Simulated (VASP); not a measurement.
# GaSi15HC16 (a cell with a defect) in VASP: single point with PBE0

Aim: the single point of GaSi15HC16 (a cell with a defect) with PBE0.

Everything below comes from runs of VASP 6.6.1. Logs are shortened: lines on timing, memory, paths and dates and some standing lists are left out, and cuts for length are marked.

### 1 The cell of the first run

The cell holds a defect, 33 atoms: a = 7.586 Å, b = 7.586 Å, c = 7.586 Å, α = 109.47°, β = 109.47°, γ = 109.47°.

### 2 Single point, PBE0, collinear spin

Input file POSCAR:

```
GaSi15HC16
1.0
   -4.3797049987      4.3797049987     -4.3797049987
    4.3797049987      4.3797049987      4.3797049987
    4.3797049987     -4.3797049987     -4.3797049987
Si Ga C H
15 1 16 1
Direct
    0.0000000000      0.0000000000      0.7500000000
    0.0000000000      0.2500000000      0.5000000000
    0.0000000000      0.5000000000      0.2500000000
    0.0000000000      0.7500000000      0.0000000000
    0.2500000000      0.0000000000      0.5000000000
    0.2500000000      0.5000000000      0.0000000000
    0.2500000000      0.7500000000      0.7500000000
    0.5000000000      0.0000000000      0.2500000000
    0.5000000000      0.2500000000      0.0000000000
    0.5000000000      0.5000000000      0.7500000000
    0.5000000000      0.7500000000      0.5000000000
    0.7500000000      0.0000000000      0.0000000000
    0.7500000000      0.2500000000      0.7500000000
    0.7500000000      0.5000000000      0.5000000000
    0.7500000000      0.7500000000      0.2500000000
    0.2500000000      0.2500000000      0.2500000000
    0.0000000000      0.0000000000      0.0000000000
    0.0000000000      0.2500000000      0.7500000000
    0.0000000000      0.5000000000      0.5000000000
    0.0000000000      0.7500000000      0.2500000000
    0.2500000000      0.0000000000      0.7500000000
    0.2500000000      0.2500000000      0.5000000000
    0.2500000000      0.5000000000      0.2500000000
    0.2500000000      0.7500000000      0.0000000000
    0.5000000000      0.0000000000      0.5000000000
    0.5000000000      0.2500000000      0.2500000000
    0.5000000000      0.5000000000      0.0000000000
    0.5000000000      0.7500000000      0.7500000000
    0.7500000000      0.0000000000      0.2500000000
    0.7500000000      0.2500000000      0.0000000000
    0.7500000000      0.5000000000      0.7500000000
    0.7500000000      0.7500000000      0.5000000000
    0.8541370000      0.8541370000      0.8541370000
```

Input file INCAR.step1:

```
SYSTEM = GaSi15HC16
PREC = Accurate ; ENCUT = 520
EDIFF = 1E-5 ; ISMEAR = -1
SIGMA = 0.01 ; LREAL = Auto
LASPH = .TRUE. ; NELM = 200
ALGO = Normal ; ISIF = 2
LWAVE = .TRUE. ; LCHARG = .FALSE.
ISPIN = 2 ; MAGMOM = 0 0 0 0 0.01 0 0 0.01 0 0 0 0 0 0 0 0.02 0.01 0 0.02 0.05 0.03 0.1 0.2 0.05 0.05 0.1 0.02 0.01 0.03 0 0.01 0.01 0
LORBIT = 11 ; NUPDOWN = 1.0
NBANDS = 95 ; GGA = PE
NELECT = 137.0 ; GGA_COMPAT = .FALSE.
```

Input file INCAR.step2:

```
SYSTEM = GaSi15HC16
PREC = Accurate ; ENCUT = 520
EDIFF = 1E-6 ; ISMEAR = -1
SIGMA = 0.01 ; LREAL = Auto
LASPH = .TRUE. ; NELM = 200
ALGO = Normal ; ISIF = 2
LWAVE = .FALSE. ; LCHARG = .FALSE.
ISPIN = 2 ; MAGMOM = 0 0 0 0 0.01 0 0 0.01 0 0 0 0 0 0 0 0.02 0.01 0 0.02 0.05 0.03 0.1 0.2 0.05 0.05 0.1 0.02 0.01 0.03 0 0.01 0.01 0
LORBIT = 11 ; NUPDOWN = 1.0
GGA = PE ; LHFCALC = .TRUE.
AEXX = 0.25 ; PRECFOCK = Fast
NBANDS = 95 ; ISTART = 1
NELECT = 137.0 ; GGA_COMPAT = .FALSE.
```

Input file KPOINTS:

```
Automatic mesh
0
Gamma
  1 1 1
  0.25 0.25 0.25
```

Potentials or basis: VASP PAW PBE potentials, release 64 (Si, Ga_d, C, H).

The run is started by

```sh
cat potpaw_PBE.64/Si/POTCAR potpaw_PBE.64/Ga_d/POTCAR potpaw_PBE.64/C/POTCAR potpaw_PBE.64/H/POTCAR > POTCAR
cp INCAR.step1 INCAR
mpirun -np 1 vasp_std > vasp.out
cp INCAR.step2 INCAR
mpirun -np 1 vasp_std > vasp.out
```

OUTCAR:

```text
SYSTEM = GaSi15HC16
   PREC = Accurate
   ENCUT = 520
   EDIFF = 1E-6
   ISMEAR = -1
   LREAL = Auto
   LASPH = .TRUE.
   NELM = 200
   ISIF = 2
   ISPIN = 2
   LORBIT = 11
   NUPDOWN = 1.0
   GGA = PE
   LHFCALC = .TRUE.
   AEXX = 0.25
   PRECFOCK = Fast
   ISTART = 1
   NELECT = 137.0

 ion  position               nearest neighbor table
   1  0.000  0.000  0.750-  33 1.85  18 1.90  21 1.90  32 1.90  17 1.90  13 3.10   2 3.10   4 3.10
                             5 3.10   7 3.10  12 3.10  15 3.10   6 3.10   9 3.10  14 3.10  11 3.10
   2  0.000  0.250  0.500-  18 1.90  19 1.90  22 1.90  29 1.90  13 3.10  14 3.10   1 3.10   3 3.10
                             5 3.10   6 3.10  12 3.10  10 3.10   7 3.10  15 3.10   8 3.10
   3  0.000  0.500  0.250-  19 1.90  20 1.90  23 1.90  30 1.90  14 3.10  15 3.10   2 3.10   4 3.10
                             6 3.10   7 3.10  13 3.10  11 3.10   5 3.10  12 3.10   9 3.10
   4  0.000  0.750  0.000-  33 1.85  20 1.90  24 1.90  31 1.90  17 1.90  12 3.10  15 3.10   1 3.10
                             3 3.10   5 3.10   6 3.10   7 3.10  14 3.10   8 3.10  13 3.10  10 3.10
   5  0.250  0.000  0.500-  20 1.90  21 1.90  22 1.90  25 1.90   9 3.10  11 3.10   1 3.10   2 3.10
                             7 3.10   8 3.10   4 3.10  13 3.10  10 3.10   3 3.10  15 3.10
   6  0.250  0.500  0.000-  18 1.90  23 1.90  24 1.90  27 1.90  10 3.10  11 3.10   3 3.10   4 3.10
                             7 3.10   9 3.10   2 3.10  15 3.10   8 3.10   1 3.10  13 3.10
   7  0.250  0.750  0.750-  19 1.90  21 1.90  24 1.90  28 1.90   8 3.10  10 3.10  11 3.10   1 3.10
                             4 3.10   5 3.10   6 3.10   3 3.10  12 3.10   9 3.10   2 3.10  14 3.10
   8  0.500  0.000  0.250-  24 1.90  25 1.90  26 1.90  29 1.90  13 3.10  15 3.10   5 3.10   9 3.10
                            11 3.10  12 3.10   7 3.10   2 3.10  14 3.10   6 3.10   4 3.10
   9  0.500  0.250  0.000-  21 1.90  26 1.90  27 1.90  30 1.90  13 3.10  14 3.10   6 3.10   8 3.10
                            10 3.10  12 3.10   5 3.10  15 3.10   3 3.10   7 3.10   1 3.10
  10  0.500  0.500  0.750-  22 1.90  27 1.90  28 1.90  31 1.90  13 3.10  14 3.10  15 3.10   6 3.10
                             7 3.10   9 3.10  11 3.10  12 3.10   4 3.10   5 3.10   2 3.10
  11  0.500  0.750  0.500-  23 1.90  25 1.90  28 1.90  32 1.90  12 3.10  14 3.10  15 3.10   5 3.10
                             7 3.10   8 3.10  10 3.10   6 3.10  13 3.10   1 3.10   3 3.10
  12  0.750  0.000  0.000-  33 1.85  28 1.90  29 1.90  30 1.90  17 1.90  13 3.10  15 3.10   1 3.10
                             2 3.10   4 3.10   8 3.10   9 3.10  11 3.10   3 3.10  10 3.10   7 3.10
  13  0.750  0.250  0.750-  18 1.90  25 1.90  30 1.90  31 1.90  10 3.10  12 3.10  14 3.10   1 3.10
                             2 3.10   3 3.10   9 3.10   8 3.10   6 3.10   4 3.10  11 3.10   5 3.10
  14  0.750  0.500  0.500-  19 1.90  26 1.90  31 1.90  32 1.90  11 3.10  13 3.10  15 3.10   2 3.10
                             3 3.10   4 3.10  10 3.10   9 3.10   7 3.10   1 3.10   8 3.10
  15  0.750  0.750  0.250-  20 1.90  27 1.90  29 1.90  32 1.90  11 3.10  12 3.10  14 3.10   1 3.10
                             3 3.10   4 3.10   8 3.10  10 3.10   5 3.10   2 3.10   9 3.10   6 3.10
  16  0.250  0.250  0.250-  17 1.90  22 1.90  23 1.90  26 1.90
  17  0.000  0.000  0.000-  33 1.11   4 1.90  12 1.90  16 1.90   1 1.90
  18  0.000  0.250  0.750-   1 1.90   2 1.90   6 1.90  13 1.90
  19  0.000  0.500  0.500-   2 1.90   3 1.90   7 1.90  14 1.90
  20  0.000  0.750  0.250-   3 1.90   4 1.90   5 1.90  15 1.90
  21  0.250  0.000  0.750-   1 1.90   5 1.90   7 1.90   9 1.90
  22  0.250  0.250  0.500-   2 1.90   5 1.90  10 1.90  16 1.90
  23  0.250  0.500  0.250-   3 1.90   6 1.90  11 1.90  16 1.90
[... 8 lines left out ...]
  32  0.750  0.750  0.500-   1 1.90  11 1.90  14 1.90  15 1.90
  33  0.854  0.854  0.854-  17 1.11  12 1.85   1 1.85   4 1.85

  LATTYP: Found a body centered cubic cell.
 ALAT       =     8.7594099974

  Lattice vectors:

 A1 = (  -4.3797049987,   4.3797049987,  -4.3797049987)
 A2 = (   4.3797049987,   4.3797049987,   4.3797049987)
 A3 = (   4.3797049987,  -4.3797049987,  -4.3797049987)

Analysis of symmetry for initial positions (statically):
=====================================================================
 Subroutine PRICEL returns:
 Original cell was already a primitive cell.

 Routine SETGRP: Setting up the symmetry group for a
 body centered cubic supercell.

 Subroutine GETGRP returns: Found  6 space group operations
 (whereof  6 operations were pure point group operations)
 out of a pool of 48 trial point group operations.

The static configuration has the point symmetry C_3v.

Analysis of symmetry for dynamics (positions and initial velocities):
=====================================================================
 Subroutine PRICEL returns:
 Original cell was already a primitive cell.

 Routine SETGRP: Setting up the symmetry group for a
 body centered cubic supercell.

 Subroutine GETGRP returns: Found  6 space group operations
 (whereof  6 operations were pure point group operations)
 out of a pool of 48 trial point group operations.

The dynamic configuration has the point symmetry C_3v.

Analysis of structural, dynamic, and magnetic symmetry:
[... 160 lines left out ...]
   NELECT =     137.0000    total number of electrons
   NUPDOWN=       1.0000    fix difference up-down
   EMIN   =  10.00;   EMAX   =-10.00  energy-range for DOS
   EFERMI =   0.00;   METHOD = LEGACY
   ISMEAR =    -1;   SIGMA  =   0.01  broadening in eV -4-tet -1-fermi 0-gaus
   EFERMI_NEDOS =   21; number of points for ismear=-14 and -15
   IALGO  =     38    algorithm
   IMIX   =      1    mixing-type and parameters
     AMIX     =   0.40;   BMIX     =  1.00
     AMIX_MAG =   1.60;   BMIX_MAG =  1.00
  volume/ion in A,a.u.               =      10.18        68.72
  Fermi-wavevector in a.u.,A,eV,Ry     =   1.213902  2.293941 20.048963  1.473557
  Thomas-Fermi vector in A             =   2.349339
   LORBIT       =     11    0 simple, 1 ext, 2 COOP (PROOUT), +10 PAW based schemes
   GGA     = PE    functional components
   LHFCALC =     T    Hartree Fock is set to
   PRECFOCK=fast      Normal, Fast or Accurate (Low or Medium for compatibility)
   ENCUT4O =  -1.0   cutoff for four orbital integrals eV
   NKREDX  =     1    reduce k-point grid by
   NKREDY  =     1    reduce k-point grid by
   NKREDZ  =     1    reduce k-point grid by
   AEXX    =    0.2500 exact exchange contribution
   HFSCREEN=    0.0000 screening length (either q_TF or 0.3 A-1)
   HFSCREENC=   0.0000 screening length for correlation (either q_TF or 0.3 A-1)
   ENCUTFOCK=  -1.0 apply spherical cutoff to Coloumb kernel
   IVDW    =     0    specifies the selected vdW correction
   LEPSILON=     F    determine dielectric tensor
   LRPA    =     F    only Hartree local field effects (RPA)
 spin polarized calculation
  energy-cutoff  :      520.00
  volume of cell :      336.04
 maximum number of plane-waves:      9024
 NGX is ok and might be reduce to    56
  NGX = 30; NGY = 30; NGZ = 30

 number of electron     136.9999976 magnetization       0.9999999

 Free energy of the ion-electron system (eV)
  ---------------------------------------------------
  ext. energy  EPLUGINS =         0.00000000
  ---------------------------------------------------
  free energy    TOTEN  =      -299.43343116 eV

  energy without entropy =     -299.43343116  energy(sigma->0) =     -299.43343116

 E-fermi :   6.9959     XC(G=0):  -8.9338

 val. band max:        6.7028620792   @ k =   0.2500   0.2500   0.2500
 cond. band min:       8.0736142299   @ k =   0.2500   0.2500   0.2500
 fundamental gap:      1.3707521507
 Fermi energy:         6.8955129523

 spin component 1

 k-point     1 :       0.2500    0.2500    0.2500
  band No.  band energies     occupation
      1     -10.4197      1.00000
      2      -9.4454      1.00000
      3      -9.3652      1.00000
      4      -9.2752      1.00000
      5      -9.0564      1.00000
      6      -9.0460      1.00000
[... 72 lines left out ...]
     79      12.8043      0.00000
     80      12.8155      0.00000
 Fermi energy:         6.9959338855

 spin component 2

 k-point     1 :       0.2500    0.2500    0.2500
  band No.  band energies     occupation
      1     -10.3981      1.00000
      2      -9.3048      1.00000
      3      -9.3045      1.00000
      4      -9.2593      1.00000
      5      -9.0371      1.00000
      6      -9.0301      1.00000
[... 72 lines left out ...]
     79      12.8028      0.00000
     80      12.8426      0.00000
 [bands above 80 left out]

------------------------ aborting loop because EDIFF is reached ----------------------------------------

  FORCE on cell =-STRESS in cart. coord.  units (eV):
  Direction    XX          YY          ZZ          XY          YZ          ZX
  --------------------------------------------------------------------------------------
  -------------------------------------------------------------------------------------
  Total      -13.7153939    -13.7153939     -9.1262662      0.5257020      1.7881355      1.7881354
  in kB      -65.3919515    -65.3919515    -43.5120101      2.5064306      8.5254329      8.5254323
  external PRESSURE =     -58.0986377 kB  Pullay stress =       0.0000000 kB

 VOLUME and BASIS-vectors are now :
 -----------------------------------------------------------------------------
  energy-cutoff  :      520.00
  volume of cell :      336.04
      direct lattice vectors                 reciprocal lattice vectors
    -4.379704999  4.379704999 -4.379704999     0.000000000  0.114162940 -0.114162940
     4.379704999  4.379704999  4.379704999     0.114162940  0.114162940  0.000000000
     4.379704999 -4.379704999 -4.379704999     0.114162940  0.000000000 -0.114162940

 POSITION                                       TOTAL-FORCE (eV/Angst)
 -----------------------------------------------------------------------------------
      3.28478     -3.28478     -3.28478        -1.022138      2.316169      0.920872
      3.28478     -1.09493     -1.09493        -0.093901      0.066527      0.578496
      3.28478      1.09493      1.09493        -0.044784      0.323331      0.065353
      3.28478      3.28478      3.28478        -0.909084     -0.909084     -2.482196
      1.09493     -1.09493     -3.28478        -0.096378      0.111660      0.084612
      1.09493      3.28478      1.09493         0.323331     -0.044784      0.065353
[... 25 lines left out ...]
      2.18985      4.37970     -2.18985         0.305011     -0.062774     -0.383446
      3.74087      3.74087     -3.74087        -0.339027     -0.339027      0.306487
 -----------------------------------------------------------------------------------
    total drift:                                0.000072      0.001284      0.000407

  FREE ENERGIE OF THE ION-ELECTRON SYSTEM (eV)
  ---------------------------------------------------
  free  energy   TOTEN  =      -299.4334311647 eV

  energy  without entropy=     -299.4334311647  energy(sigma->0) =     -299.43343116

 total charge

# of ion       s       p       d       tot
------------------------------------------
    1        0.713   0.971   0.000   1.684
    2        0.712   0.966   0.000   1.678
    3        0.710   0.967   0.000   1.677
    4        0.713   0.971   0.000   1.684
    5        0.709   0.972   0.000   1.681
    6        0.710   0.967   0.000   1.677
[... 25 lines left out ...]
   32        0.829   1.702   0.000   2.530
   33        0.594   0.086   0.000   0.680
--------------------------------------------------
tot         25.437  42.933  10.195  78.564

 magnetization (x)

# of ion       s       p       d       tot
------------------------------------------
    1       -0.001   0.000   0.000  -0.000
    2       -0.002   0.010   0.000   0.008
    3       -0.001   0.006   0.000   0.005
    4       -0.001  -0.001   0.000  -0.002
    5       -0.002  -0.002   0.000  -0.004
    6       -0.001   0.006   0.000   0.005
[... 25 lines left out ...]
   32        0.000   0.005   0.000   0.005
   33       -0.001   0.000   0.000  -0.001
--------------------------------------------------
tot         -0.001   0.630   0.030   0.659
```

Wall time 26 min (1 thread of Intel Xeon 8259CL, shared host); peak memory 0.67 GiB.

What came out:

```
Free energy                                           : -299.4334 eV
Largest force                                         : 3.771 eV/Å
Net moment                                            : 1.00 μB per cell
Site moments                                          : Si -0.00, +0.01, +0.00 (each value once); Ga +0.08; C +0.01, +0.04, +0.03, +0.02, +0.14, +0.05 (each value once); H -0.00 μB
Valence electrons inside the program's atomic spheres : Si 1.68; Ga 12.17; C 2.65, 2.52, 2.53, 2.51 (each value once); H 0.68
```

Forces in eV/Å, atoms in the order of the input:
```
Si  -1.022  2.316  0.921
Si  -0.094  0.067  0.578
Si  -0.045  0.323  0.065
Si  -0.909 -0.909 -2.482
Si  -0.096  0.112  0.085
Si   0.323 -0.045  0.065
Si   0.105 -0.022 -0.013
Si   0.112 -0.096  0.085
Si   0.067 -0.094  0.578
Si  -0.143 -0.223  0.286
Si  -0.176 -0.176  0.627
Si   2.316 -1.022  0.921
Si  -0.104 -0.104  0.400
Si  -0.223 -0.143  0.286
Si  -0.022  0.105 -0.013
Ga   0.996  0.996  0.278
C   -2.183 -2.183  2.164
C    0.068 -0.226 -0.441
C   -0.113  0.073 -0.224
C    0.101  0.112  0.314
C    0.259 -0.284 -0.167
C    1.321 -1.662 -2.154
C    1.125  1.125  1.133
C    0.112  0.101  0.314
C    0.126  0.126 -0.154
C   -1.662  1.321 -2.154
C    0.073 -0.113 -0.224
C   -0.063  0.305 -0.383
C   -0.284  0.259 -0.167
C   -0.226  0.068 -0.441
C    0.295  0.295 -0.007
C    0.305 -0.063 -0.383
H   -0.339 -0.339  0.306
```

Caveat: the k points lie up to 1.01 Å⁻¹ apart, too coarse for converged energies, forces and pressures; the cell carries a net charge on a neutralising background, which shifts energy and pressure; the cell is charged against a uniform background, so pressure and absolute levels hang on convention; the PAW data sets were made with another functional, which shifts forces and pressure a little; the total moment is fixed, so each spin has its own Fermi level and the state may be an excited one.
